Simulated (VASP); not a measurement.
# Settings for MgI₂: G0W0 on PBE

MgI₂, P-3m1 (no. 164), 3 atoms in the cell. PBE, GW; PAW potentials I_GW, Mg_GW (PBE set). VASP 6.6.1.

Wanted: quasiparticle gap at the zone centre within 0.03 eV; correction of the gap between the band edges on the mesh within 0.03 eV.

GW scheme: G0W0; Iterations: 1.

Correction of the gap between the band edges on the mesh: the quasiparticle gap less the starting one, each between the band edges on the mesh, wherever they lie.

POSCAR:
```
MgI2
1.0
    4.1400000000      0.0000000000      0.0000000000
   -2.0700000000      3.5853451717      0.0000000000
    0.0000000000      0.0000000000      6.8800000000
I Mg
2 1
Direct
    0.6666666667      0.3333333333      0.7500000000
    0.3333333333      0.6666666667      0.2500000000
    0.0000000000      0.0000000000      0.0000000000
```

The series start from Grid for exchange (PRECFOCK): Normal; Response cutoff (eV): 100; Band count (at most all that the basis holds): filled + 1.5 x plane waves under ENCUTGW; Orbital cutoff (eV): 300; k mesh: 3 3 2; Frequency points: 48; Groups of k points: 2. Each series keeps the choices made before it, and each single choice may use up half of a tolerance. Times cover all steps of a run.

## Grid for exchange (PRECFOCK)

| Grid for exchange (PRECFOCK) | Quasiparticle gap at the zone centre (eV) | Correction of the gap between the band edges on the mesh (eV) | Time (s) |
|---|---|---|---|
| Normal | 5.244 | 1.645 | 39 |
| Fast | 5.243 | 1.645 | 27 |
| Low | 5.243 | 1.645 | 27 |

Chosen: Low, the fastest of those that stay within half of the tolerance.

## Response cutoff (eV)

| Response cutoff (eV) | Quasiparticle gap at the zone centre (eV) | Correction of the gap between the band edges on the mesh (eV) | Time (s) |
|---|---|---|---|
| 50 | 4.957 | 1.358 | 14 |
| 75 | 5.139 | 1.533 | 19 |
| 100 | 5.243 | 1.645 | 27 |
| 130 | 5.311 | 1.712 | 42 |
| 160 (reference) | 5.345 | 1.746 | 69 |

Chosen: 160; the next looser run is off by more than half of the tolerance, so convergence isn't shown beyond this value.

## Band count (at most all that the basis holds)

| Band count (at most all that the basis holds) | Quasiparticle gap at the zone centre (eV) | Correction of the gap between the band edges on the mesh (eV) | Time (s) |
|---|---|---|---|
| filled + 0.15 x plane waves under ENCUTGW | 5.155 | 1.532 | 21 |
| filled + 0.3 x plane waves under ENCUTGW | 5.248 | 1.647 | 26 |
| filled + 0.6 x plane waves under ENCUTGW | 5.314 | 1.715 | 38 |
| filled + 1.0 x plane waves under ENCUTGW | 5.338 | 1.739 | 52 |
| filled + 1.5 x plane waves under ENCUTGW | 5.345 | 1.746 | 69 |
| filled + 2.0 x plane waves under ENCUTGW (reference) | 5.344 | 1.745 | 88 |

Chosen: filled + 1.0 x plane waves under ENCUTGW, the loosest value from which every tighter one stays within half of the tolerance.

## Orbital cutoff (eV)

| Orbital cutoff (eV) | Quasiparticle gap at the zone centre (eV) | Correction of the gap between the band edges on the mesh (eV) | Time (s) |
|---|---|---|---|
| 250 | 5.334 | 1.735 | 44 |
| 300 | 5.338 | 1.739 | 52 |
| 400 | 5.340 | 1.742 | 69 |
| 500 (reference) | 5.340 | 1.742 | 92 |

Chosen: 250.

## k mesh

| k mesh | Quasiparticle gap at the zone centre (eV) | Correction of the gap between the band edges on the mesh (eV) | Time (s) |
|---|---|---|---|
| 2 2 1 | 5.025 | 1.389 | 10 |
| 3 3 2 | 5.334 | 1.735 | 44 |
| 4 4 2 (reference) | 5.374 | 1.758 | 88 |

Chosen: 4 4 2; the next looser run is off by more than half of the tolerance, so convergence isn't shown beyond this value.

## Frequency points

| Frequency points | Quasiparticle gap at the zone centre (eV) | Correction of the gap between the band edges on the mesh (eV) | Time (s) |
|---|---|---|---|
| 8 | 5.910 | 2.440 | 299 |
| 16 | 5.390 | 1.832 | 492 |
| 32 | 5.374 | 1.756 | 90 |
| 48 | 5.374 | 1.758 | 88 |
| 72 | 5.365 | 1.752 | 95 |
| 96 (reference) | 5.358 | 1.746 | 101 |

Chosen: 72.

## Groups of k points

| Groups of k points | Quasiparticle gap at the zone centre (eV) | Correction of the gap between the band edges on the mesh (eV) | Time (s) |
|---|---|---|---|
| 2 | 5.365 | 1.752 | 95 |
| 4 | 5.365 | 1.752 | 97 |

Chosen: 2; no other choice that stays within half of the tolerance saves 30 % of the time.

A joint check of all choices isn't shown.

## The input

INCAR.step1:
```
SYSTEM = MgI2
PREC     = Accurate       ! precision mode
ENCUT    = 250            ! plane-wave cutoff, eV
ISMEAR   = 0              ! smearing method
SIGMA    = 0.05           ! smearing width, eV
LASPH    = .True.         ! aspherical terms in the spheres
LREAL    = .False.        ! projectors in reciprocal space
GGA      = PE             ! functional
ALGO     = Normal         ! electronic algorithm
EDIFF    = 1E-8           ! SCF threshold, eV
NELM     = 150            ! most SCF steps
LWAVE    = .True.         ! write WAVECAR
LCHARG   = .False.        ! write CHGCAR
KPAR     = 2             
```

INCAR.step2, as INCAR.step1 but for:
```
- ALGO = Normal
- NELM = 150
+ ALGO = Exact
+ NELM = 1
+ ISTART = 1
+ NBANDS = 476
+ LOPTICS = .True.
```

INCAR.step3, as INCAR.step2 but for:
```
- ALGO = Exact
- NELM = 1
- EDIFF = 1E-8
- LWAVE = .True.
- LOPTICS = .True.
+ ALGO = EVGW0
+ NBANDSGW = 12
+ ENCUTGW = 160
+ NOMEGA = 72
+ PRECFOCK = Low
+ LWAVE = .False.
+ NELMGW = 1
```

KPOINTS:
```
Automatic mesh
0
Gamma
  4 4 2
  0 0 0
```

Commands (each step's output is kept before the next begins):
```
cat potpaw_PBE.64/I_GW/POTCAR potpaw_PBE.64/Mg_GW/POTCAR > POTCAR
cp INCAR.step1 INCAR
mpirun -np 4 vasp_std > vasp.out
cp INCAR.step2 INCAR
mpirun -np 4 vasp_std > vasp.out
cp INCAR.step3 INCAR
mpirun -np 4 vasp_std > vasp.out
```

Limits: spin-orbit coupling is left out, which can change the gap by several tenths of an eV or more with I.

The chosen input took VASP 6.6.1 95 s on 4 cores (AMD EPYC 9R45 (Zen 5)), a shared host.

## An input that fails: NBANDS above the file's

It runs to its end, but against the unchanged starting input it is off by 2.399 eV in the quasiparticle gap at the zone centre, 2.387 eV in the correction of the gap between the band edges on the mesh.

Changes against the starting input:
```
(step 3)
- NBANDS = 352
+ NBANDS = 528
```
